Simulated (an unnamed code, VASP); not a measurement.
# BN: VASP beside the unnamed code

One calculation is typed for both programs; each brings its own data sets. How far apart do they land? The cell is taken from a series of runs on this material, whose earlier steps may have relaxed, scaled, displaced or heated it; both programs get it as it stands.

Calculated with the unnamed code; plane waves, with VASP 6.6.1 beside it; PBEsol.

### Step 1. The starting structure

It takes space group P6_3mc (No. 186, hexagonal). Conventional cell: a = 2.536 Å, b = 2.536 Å, c = 4.199 Å, α = 90.00°, β = 90.00°, γ = 120.00°. Nearest to B lie 4 N at 1.56 to 1.57 Å. Nearest to N lie 4 B at 1.56 to 1.57 Å. Farther neighbours and most contacts between anions are not listed.

As a file:

```xyz
4
Lattice="2.5360 0.0000 0.0000 -1.2680 2.1962 0.0000 0.0000 0.0000 4.1990" Properties=species:S:1:pos:R:3 pbc="T T T"
B     1.2680    0.7321    0.0000
B     0.0000    1.4642    2.0995
N     1.2680    0.7321    1.5746
N     0.0000    1.4642    3.6741
```

### Step 2. VASP: G0W0 gap, PBEsol

Quasiparticle shifts depend on high empty states and on the cores, so they are the hardest test of two PAW sets.

Lines of VASP's logs that name or quote its potential files are left out.

The run reads the wave functions of an earlier VASP run, which isn't shown here.

INCAR reads:

```
SYSTEM = BN
PREC = Accurate
ENCUT = 450
ISMEAR = 0
SIGMA = 0.01
LREAL = .FALSE.
GGA = PS
NBANDS = 23
ALGO = EVGW0
NELMGW = 1
ENCUTGW = 114.29
NOMEGA = 64
PRECFOCK = Fast
NBANDSGW = 16
LWAVE = .FALSE.
LCHARG = .FALSE.
```

POSCAR reads:

```
BN
1.0
    2.5360000000      0.0000000000      0.0000000000
   -1.2680000000      2.1962404240      0.0000000000
    0.0000000000      0.0000000000      4.1990000000
B N
2 2
Direct
    0.6666666667      0.3333333333      0.0000000000
    0.3333333333      0.6666666667      0.5000000000
    0.6666666667      0.3333333333      0.3750000000
    0.3333333333      0.6666666667      0.8750000000
```

KPOINTS reads:

```
Automatic mesh
0
Gamma
3 3 2
0 0 0
```

The projector-augmented-wave data sets are B_GW and N_GW (PBE family, release 64).

Command:

```console
$ export OMP_NUM_THREADS=5
$ mpirun -np 1 vasp_std
```

Numbers of over 12 decimals in the logs are rounded to 6 here.

The program printed:

```text
[banner, memory and clock lines left out]
running    1 mpi-ranks, on    1 nodes
 distrk:  each k-point on    1 cores,    1 groups
 distr:  one band on    1 cores,    1 groups
 Offloading initialized ...    1 GPUs detected
 POSCAR found type information on POSCAR B N
 POSCAR found :  2 types and       4 ions
|                                                                             |
|               ----> ADVICE to this user running VASP <----                  |
|                                                                             |
|     You enforced a specific xc type in the INCAR file but a different       |
|     [... a line on the potential file left out ...]
|     I HOPE YOU KNOW WHAT YOU ARE DOING!                                     |
|                                                                             |

|                                                                             |
|           W    W    AA    RRRRR   N    N  II  N    N   GGGG   !!!           |
|           W    W   A  A   R    R  NN   N  II  NN   N  G    G  !!!           |
|           W    W  A    A  R    R  N N  N  II  N N  N  G       !!!           |
|           W WW W  AAAAAA  RRRRR   N  N N  II  N  N N  G  GGG   !            |
|           WW  WW  A    A  R   R   N   NN  II  N   NN  G    G                |
|           W    W  A    A  R    R  N    N  II  N    N   GGGG   !!!           |
|                                                                             |
|     The default for ENCUTGWSOFT is different in this version of VASP.       |
|     please manually set ENCUTGWSOFT =114.29 in the INCAR file.              |
|                                                                             |

 LDA part: xc-table for (Slater+PW92), standard interpolation
 found WAVECAR, reading the header
 POSCAR, INCAR and KPOINTS ok, starting setup
 FFT: planning ... GRIDC
 FFT: planning ... GRID_SOFT
 FFT: planning ... GRID
 reading WAVECAR
 the WAVECAR file was read successfully
 initial charge from wavefunction

 The Fermi energy was updated, please check that it is located mid-gap
 values below the HOMO (VB) or above the LUMO (CB) will cause erroneous energies
 E-fermi :  10.2323

 calculate exact exchange contribution
 the WAVEDER file was read successfully
energies w=
    0.000    0.000    0.995    0.000    1.989    0.000    2.977    0.000
    3.959    0.000    4.933    0.000    5.897    0.000    6.850    0.000
    7.790    0.000    8.719    0.000    9.634    0.000   10.537    0.000
   11.427    0.000   12.305    0.000   13.172    0.000   14.030    0.000
   14.878    0.000   15.718    0.000   16.553    0.000   17.382    0.000
   18.209    0.000   19.034    0.000   19.860    0.000   20.688    0.000
   21.520    0.000   22.359    0.000   23.207    0.000   24.067    0.000
   24.940    0.000   25.830    0.000   26.741    0.000   27.674    0.000
   28.635    0.000   29.626    0.000   30.654    0.000   31.722    0.000
   32.836    0.000   34.004    0.000   35.232    0.000   36.529    0.000
   37.906    0.000   39.372    0.000   40.943    0.000   42.632    0.000
   44.462    0.000   46.452    0.000   48.632    0.000   51.034    0.000
   53.701    0.000   56.684    0.000   60.048    0.000   63.878    0.000
   68.283    0.000   73.408    0.000   79.452    0.000   86.688    0.000
   95.509    0.000  106.499    0.000  120.561    0.000  139.178    0.000
  164.955    0.000  202.943    0.000  264.378    0.000  380.340    0.000
 responsefunction array rank=      68
 LDA part: xc-table for (Slater+PW92), standard interpolation

 allocating  64 responsefunctions rank=    68
 shmem allocating  64 responsefunctions rank=    68
 response function shared by NCSHMEM nodes    1
 Doing            64  frequencies on each core in blocks of            64
NQ=   1    0.0000    0.0000    0.0000,
|.........|.........|.........|.........|.........|.........|.........|.........
 performed          8000 updates of chi_q(r,r)
 total number of BLAS operations          0.31 Gflops
NQ=   2    0.3333    0.0000    0.0000,
|.........|.........|.........|.........|.........|.........|.........|.........
 performed         25000 updates of chi_q(r,r)
 total number of BLAS operations          0.89 Gflops
NQ=   3    0.3333    0.3333    0.0000,
|.........|.........|.........|.........|.........|.........|.........|.........
 performed         36000 updates of chi_q(r,r)
 total number of BLAS operations          1.30 Gflops
NQ=   4    0.0000    0.0000    0.5000,
|.........|.........|.........|.........|.........|.........|.........|.........
 performed         44000 updates of chi_q(r,r)
 total number of BLAS operations          1.62 Gflops
NQ=   5    0.3333    0.0000    0.5000,
|.........|.........|.........|.........|.........|.........|.........|.........
 performed         61000 updates of chi_q(r,r)
 total number of BLAS operations          2.20 Gflops
NQ=   6    0.3333    0.3333    0.5000,
|.........|.........|.........|.........|.........|.........|.........|.........
 performed         72000 updates of chi_q(r,r)
 total number of BLAS operations          2.53 Gflops
 resolving degeneracies of screened two electron integrals

 calculate QP shifts <psi_nk| G(iteration)W_0 |psi_nk>: iteration 1
 entering main loop
```

Parts of OUTCAR (step 2):

```text
ion  position               nearest neighbor table
   1  0.667  0.333  0.000-   4 1.56   4 1.56   4 1.56   3 1.57
   2  0.333  0.667  0.500-   3 1.56   3 1.56   3 1.56   4 1.57
   3  0.667  0.333  0.375-   2 1.56   2 1.56   2 1.56   1 1.57
   4  0.333  0.667  0.875-   1 1.56   1 1.56   1 1.56   2 1.57

  LATTYP: Found a hexagonal cell.
 ALAT       =     2.5360000000
 C/A-ratio  =     1.6557570978

 Subroutine GETGRP returns: Found 12 space group operations
 (whereof  6 operations were pure point group operations)

The static configuration has the point symmetry C_3v.
 The point group associated with its full space group is C_6v.

 Found      6 irreducible k-points:

   k-points           NKPTS =      6   k-points in BZ     NKDIM =     18   number of bands    NBANDS=     23

   dimension x,y,z NGX =    18 NGY =   18 NGZ =   30
   dimension x,y,z NGXF=    36 NGYF=   36 NGZF=   60

   ENCUT  =  450.0 eV  33.07 Ry    5.75 a.u.   4.39  4.39  7.26*2*pi/ulx,y,z

   NELECT =      16.0000    total number of electrons

  energy-cutoff  :      450.00
  volume of cell :       23.39
      direct lattice vectors                 reciprocal lattice vectors
     2.536000000  0.000000000  0.000000000     0.394321767  0.227661778 -0.000000000
    -1.268000000  2.196240424  0.000000000     0.000000000  0.455323556  0.000000000
     0.000000000  0.000000000  4.199000000     0.000000000 -0.000000000  0.238151941

 k-points in reciprocal lattice and weights: Automatic mesh
   0.00000000  0.00000000  0.00000000       0.056
   0.33333333  0.00000000  0.00000000       0.333
   0.33333333  0.33333333  0.00000000       0.111
   0.00000000  0.00000000  0.50000000       0.056
   0.33333333  0.00000000  0.50000000       0.333
   0.33333333  0.33333333  0.50000000       0.111

 E-fermi :  10.2323

 QP shifts <psi_nk| G(iteration)W_0 |psi_nk>: iteration 1
 for sc-GW calculations column KS-energies equals QP-energies in previous step
 and V_xc(KS)=  KS-energies - (<T + V_ion + V_H > + <T+V_H+V_ion>^1  + <V_x>^1)
 k-point   1 :       0.0000    0.0000    0.0000
  band No.  KS-energies  QP-energies   sigma(KS)   V_xc(KS)     V^pw_x(r,r')   Z            occupation Imag(sigma)
    ...
      5       5.6138       5.3865     -17.6480     -17.3709     -22.0808       0.8205       2.0000       0.1049
      6       7.5083       7.6174     -17.9901     -18.1220     -21.8408       0.8272       2.0000       0.0849
      7       7.7729       7.8273     -18.2936     -18.3594     -22.4567       0.8265       2.0000       0.0908
      8       7.7729       7.8273     -18.2936     -18.3594     -22.4567       0.8265       2.0000       0.0908
      9      16.0900      18.4060     -10.8757     -13.6405      -6.6583       0.8377       0.0000      -0.0935
     10      16.0900      18.4060     -10.8757     -13.6405      -6.6583       0.8377       0.0000      -0.0935
     11      16.2750      18.5871     -11.2325     -14.0019      -6.9805       0.8349       0.0000      -0.0955
     12      17.3569      19.4321     -12.1644     -14.6752      -7.6325       0.8265       0.0000      -0.1086
    ...

 k-point   2 :       0.3333    0.0000    0.0000
  band No.  KS-energies  QP-energies   sigma(KS)   V_xc(KS)     V^pw_x(r,r')   Z            occupation Imag(sigma)
    ...
      5       2.1637       1.5235     -17.4150     -16.6203     -22.3026       0.8056       2.0000       0.1398
      6       3.2420       2.7730     -17.0840     -16.5054     -21.8076       0.8105       2.0000       0.1245
      7       5.0799       4.8924     -16.9957     -16.7679     -21.0397       0.8226       2.0000       0.0970
      8       6.0780       5.9298     -17.7448     -17.5646     -22.0539       0.8221       2.0000       0.0998
      9      14.6154      16.4993     -10.9566     -13.1946      -6.8962       0.8418       0.0000      -0.0870
     10      16.4900      18.6853     -11.4410     -14.0678      -7.3141       0.8357       0.0000      -0.0963
     11      18.2403      20.6944     -11.1993     -14.1547      -6.7914       0.8304       0.0000      -0.1082
     12      19.2738      21.6304     -11.7991     -14.6780      -7.0437       0.8186       0.0000      -0.1246
    ...

 k-point   3 :       0.3333    0.3333    0.0000
  band No.  KS-energies  QP-energies   sigma(KS)   V_xc(KS)     V^pw_x(r,r')   Z            occupation Imag(sigma)
    ...
      5       0.4663      -0.3585     -17.0461     -16.0050     -22.2629       0.7922       2.0000       0.1686
      6       2.1716       1.6303     -16.6058     -15.9392     -21.2518       0.8121       2.0000       0.1325
      7       2.2469       1.6961     -16.6851     -16.0036     -21.3331       0.8083       2.0000       0.1314
      8       2.2469       1.6961     -16.6851     -16.0036     -21.3331       0.8083       2.0000       0.1314
      9      12.6918      14.3833     -10.0812     -12.0672      -6.3443       0.8517       0.0000      -0.0758
     10      21.2596      23.9275     -12.4177     -15.7342      -7.3528       0.8044       0.0000      -0.1580
     11      21.2596      23.9275     -12.4177     -15.7342      -7.3528       0.8044       0.0000      -0.1580
     12      21.5490      23.9846     -11.9793     -14.9510      -7.4110       0.8196       0.0000      -0.1499
    ...

 k-point   4 :       0.0000    0.0000    0.5000
  band No.  KS-energies  QP-energies   sigma(KS)   V_xc(KS)     V^pw_x(r,r')   Z            occupation Imag(sigma)
    ...
      5       6.5777       6.4748     -17.8604     -17.7353     -22.1453       0.8227       2.0000       0.0977
      6       6.5777       6.4748     -17.8604     -17.7353     -22.1453       0.8227       2.0000       0.0977
      7       6.5777       6.4748     -17.8604     -17.7353     -22.1453       0.8227       2.0000       0.0977
      8       6.5777       6.4748     -17.8604     -17.7353     -22.1453       0.8227       2.0000       0.0977
      9      17.2641      19.4962     -11.8074     -14.4970      -7.3988       0.8299       0.0000      -0.1040
     10      17.2641      19.4962     -11.8074     -14.4970      -7.3988       0.8299       0.0000      -0.1040
     11      17.6617      20.1098     -11.1932     -14.1362      -6.8308       0.8318       0.0000      -0.1034
     12      17.6617      20.1098     -11.1932     -14.1362      -6.8308       0.8318       0.0000      -0.1034
    ...

[... 2 further parts left out ...]
```

### Step 3. The unnamed code: G0W0 gap, PBEsol

The unnamed code runs on its default PAW (the set named soft_2) files.

The same cell, functional and mesh now go to the unnamed code, which takes its cutoff from its data sets.

input.yaml reads:

```yaml
crystal:
  lattice:
    - [2.536, 0.0, 0.0]
    - [-1.268, 2.196240424, 0.0]
    - [0.0, 0.0, 4.199]
  atoms:
    - { symbol: B, position: [0.6666666667, 0.3333333333, 0.0] }
    - { symbol: B, position: [0.3333333333, 0.6666666667, 0.5] }
    - { symbol: "N", position: [0.6666666667, 0.3333333333, 0.375] }
    - { symbol: "N", position: [0.3333333333, 0.6666666667, 0.875] }
kpoints:
  mp_grid: { grid: [3, 3, 2] }
hamiltonian:
  xc: pbesol
scf:
  occupations: { method: fixed }
gw:
  n_empty_bands: 15
  ecut_chi: 114.29
  qp_bands: [v2, c2]
  qp_kpoints: [[0.0, 0.0, 0.0], [0.3333333333333, 0.3333333333333, 0.0]]
  screening: { model: contour_deformation }
```

Command:

```console
$ dft run input.yaml --threads 1 --pin off --max-ram 1382MiB --backend cpu --events-out ev --progress --plain --runs-dir out
```

The program printed:

```text
Engine: dft, aarch64-unknown-linux-gnu
Pseudopotentials: kind: paw
Pseudopotential: B, paw, valence charge 3, recommended cutoff 420 eV (normal), B.paw
Pseudopotential: N, paw, valence charge 5, recommended cutoff 420 eV (normal), N.paw
Functional definition: PBEsol
  exchange = pbesol_x
  correlation = pbesol_c
Crystal: 4 atoms, lattice volume = 23.387 Å³
Basis set: ecut = 420 eV, 465 PW (Γ)
Bands: 12, of which v1, the nominal top of the filled ones, is band 8 counted from 1 (7 counted from 0)
Symmetry: 12 space group operations
Space group: P63mc (ITA 186), of the structure as read, at distance tolerance 2.9e-5 Å
k-points: 6 of 18
Non-local potential: B, projectors of the file, l = 0: 2, l = 1: 2, l = 2: 1
Non-local potential: N, projectors of the file, l = 0: 2, l = 1: 2, l = 2: 1
PAW form: soft (Blöchl's): semilocal exchange-correlation on the pseudo side does not see the compensation charge
PAW frozen core: B, regenerated for the run's functional, and the local potential with it (the file was generated under x = pbe(κ = 0.804, μ = 0.219515), c = pbe(β = 0.066725))
PAW frozen core: N, regenerated for the run's functional, and the local potential with it (the file was generated under x = pbe(κ = 0.804, μ = 0.219515), c = pbe(β = 0.066725))
PAW one-centre angular grid: B, 110 points (default); XC on 64 Gauss nodes
PAW one-centre angular grid: N, 110 points (default); XC on 64 Gauss nodes
Initial density: superposition of atomic densities (neutral atoms: chi_scale 0, normalization atom), corrected by the library's trained network
Initial wavefunctions: pseudopotential atomic-orbital guess
Functional: x = pbesol(κ = 0.804, μ = 0.123457), c = pbesol(β = 0.046)
SCF iter   1: F=—  HF=-1067.209345 eV  |F-HF|=—  |Δ(HF+E_count)|=         —  Δρ=8.04e-3  dr2=7.26e-3  ethr=1.77e-3  ⟨swp⟩=4.5  Hψ=341  notcnv=0  defer=5
preconditioner: auto → none  [insulator: Δε(μ)=4.876 eV  Ē_g=17.542 eV  n_scr=2 (ndim 8)  ℏωp=30.7 eV  f_vac=0.000  ε∞_Penn≈4.1]
SCF iter   2: F=—  HF=-1067.207678 eV  |F-HF|=—  |Δ(HF+E_count)|=   1.67e-3  Δρ=2.88e-3  dr2=7.18e-4  ethr=4.54e-5  ⟨swp⟩=3.0  Hψ=177  notcnv=0  defer=11
SCF iter   3: F=—  HF=-1067.207602 eV  |F-HF|=—  |Δ(HF+E_count)|=   7.54e-5  Δρ=1.38e-3  dr2=1.24e-4  ethr=4.49e-6  ⟨swp⟩=2.3  Hψ=124  notcnv=0  defer=11
SCF iter   4: F=—  HF=-1067.207612 eV  |F-HF|=—  |Δ(HF+E_count)|=   1.00e-5  Δρ=1.57e-4  dr2=1.47e-6  ethr=7.78e-7  ⟨swp⟩=1.8  Hψ=93  notcnv=0  defer=1
iter 5 did not close the SCF: its close was put off for the readings that it lacked (scf_convergence_deferred on its scf_iter line)
SCF iter   5: F=-1067.207613 eV  HF=-1067.207613 eV  |F-HF|=8.44e-9  |Δ(HF+E_count)|=   9.68e-7  Δρ=1.12e-5  dr2=1.06e-8  ethr=9.18e-9  ⟨swp⟩=2.2  Hψ=119  notcnv=0
SCF iter   6: F=-1067.207613 eV  HF=-1067.207613 eV  |F-HF|=1.58e-10  |Δ(HF+E_count)|=   1.08e-8  Δρ=1.13e-6  dr2=9.76e-11  ethr=6.61e-11  ⟨swp⟩=2.0  Hψ=306  notcnv=0
SCF 1 converged in 6 iterations: F = -1067.207613 eV  dr2 = 9.76e-11
  greatest PAW one-centre occupation: 0.782 electrons in one spin orbital (limit 2), on the N atom at site 2 (counted from 0), in its partial waves of l = 0
NSCF: frozen V_eff on 6 k-points
G₀W₀ screening: q 1/6
[... further progress lines ...]
NSCF: frozen V_eff on 1 k-points
NSCF: frozen V_eff on 1 k-points
SCF converged after 6 iterations
Free energy (F): -1067.207613 eV
Harris-Foulkes:  -1067.207613 eV  (|F-HF|=1.58e-10)
Internal energy: -1067.207613 eV  (E = F + TS)
E sigma→0 (E₀):  -1067.207613 eV
Fermi energy:    11.522178 eV
--- Per-component energies (eV) ---
  E_band       = 54.787225
  E_kinetic    = 372.783048
  E_local      = -350.116107  (includes V_loc(G=0)·N_el)
  E_nonlocal   = 113.330349
  E_hartree    = 98.010238
  E_xc         = -185.644309
  E_vxc        = -231.773404  (∫ρ·V_xc dr)
  E_paw        = -397.400281  (= ΣΔE_a)
  E_vpaw       = -45.457351  (= ΣTr[D̂ρ^β])
  E_aug_tail   = 0.000201  (compensation charges beyond the density's cutoff)
  E_ewald      = -718.256371
  E_core_change = 0.085620  (= ΣΔE_core)
  E_smearing   = -0.000000  (= −TS)
  E_closure    = -0.000000  (closes the sum)
  Σ components = -1067.207613   (vs F -1067.207613, Δ=0.00e0)
--- Band table (eV; the first three rows and the last of 6) ---
  k-point 0: bands = [... 4 lower, 9.3652, 11.2648, 11.5222, 11.5222, 19.8481, 19.8481, 20.0296, 21.0980]
  k-point 1: bands = [... 4 lower, 10.3272, 10.3272, 10.3272, 10.3272, 21.0093, 21.0093, 21.4151, 21.4151]
  k-point 2: bands = [... 4 lower, 5.9150, 6.9928, 8.8357, 9.8285, 18.3716, 20.2425, 21.9920, 23.0121]
  k-point 5: bands = [... 4 lower, 3.5747, 3.5747, 8.4369, 8.4369, 20.7729, 20.7729, 21.5481, 21.5481]
--- G₀W₀: contour deformation, 5 samples at zero and on the imaginary axis and 1 off it, 18 q-points, 15 empty bands' worth ---
  eigenvalues of the whole cell's RPA ε∞ on this k-mesh (on a slab, of 1 + 4πα/V) = 4.4855, 5.6005, 5.6005; static W/v taken at q = 0 is 0.188811
  bands read: the sum over 23 bands ends inside a degenerate multiplet in 4 slots, whose members it reads at an even weight; the widest, k=1: bands 23 to 24 (counted from 1) at 1/2 each
    ik  band        ε_KS         Σx   Σc(E_QP)       V_xc       Z   E_QP_lin       E_QP  E_QP is
     0     7     11.5222   -23.4822     4.1382   -19.3846  0.8279    11.5628    11.5629  root
     0     8     11.5222   -23.4822     4.1382   -19.3846  0.8279    11.5628    11.5629  root
     0     9     19.8481    -7.5349    -4.6878   -14.4983  0.8430    22.1516    22.1237  root
     0    10     19.8481    -7.5349    -4.6878   -14.4983  0.8430    22.1516    22.1237  root
     4     7      6.0042   -22.2062     4.7671   -16.8787  0.8097     5.4415     5.4438  root
     4     8      6.0042   -22.2062     4.7671   -16.8787  0.8097     5.4415     5.4438  root
     4     9     16.4541    -6.6940    -4.0397   -12.4100  0.8574    18.1418    18.1303  root
     4    10     24.9994    -8.8204    -5.7882   -17.1966  0.8056    27.6534    27.5873  root
```

Wall time 0.98 s (1 thread of Arm Neoverse V1, shared host); peak memory 0.24 GiB.

### Step 4. Side by side

Known differences besides the potentials themselves: fixed occupations in the unnamed code, narrow Gaussian smearing in VASP; the cutoff is 420 eV in the unnamed code and 450 eV in VASP; the unnamed code makes its cores anew for this functional, VASP keeps those of its PBE data sets; VASP leaves aspherical gradient terms in its spheres out (LASPH is not set), the unnamed code keeps them; the unnamed code integrates over frequency by contour deformation, VASP on a grid of NOMEGA points; the unnamed code's G0W0 levels solve the quasiparticle equation, VASP's are linearised. Total energies have different zeros and are not compared.

The two programs side by side:

```
                   quantity  unnamed  VASP  difference
  G0W0 gap on the mesh (eV)    6.57  6.56       +0.01
Kohn-Sham gap under it (eV)    4.93  4.92       +0.01
```

### Step 5. Results

```json
{
  "difference in G0W0 gap on the mesh (G0W0 gap, PBEsol)": "0.011 eV"
}
```

What this shows: The difference in G0W0 gap on the mesh is 0.011 eV (G0W0 gap, PBEsol). Such differences can come from data sets, numerical settings and the points named under the comparisons, not from the functional's error against experiment.

[Lines on the potential files, build, host, timing and source positions are cut from VASP's logs without a mark.]

[Logs are printed without paths, hosts, clocks, repeated set-up lines and the standing remarks that a program may print on its own settings, such as how far it seeks lower states.]

[Hosts, paths, dates, database ids (printed as entryN), source tags and the programs' standing remarks are cut or masked in the printed files.]

[VASP runs that did not converge can be left out without a line of their own.]
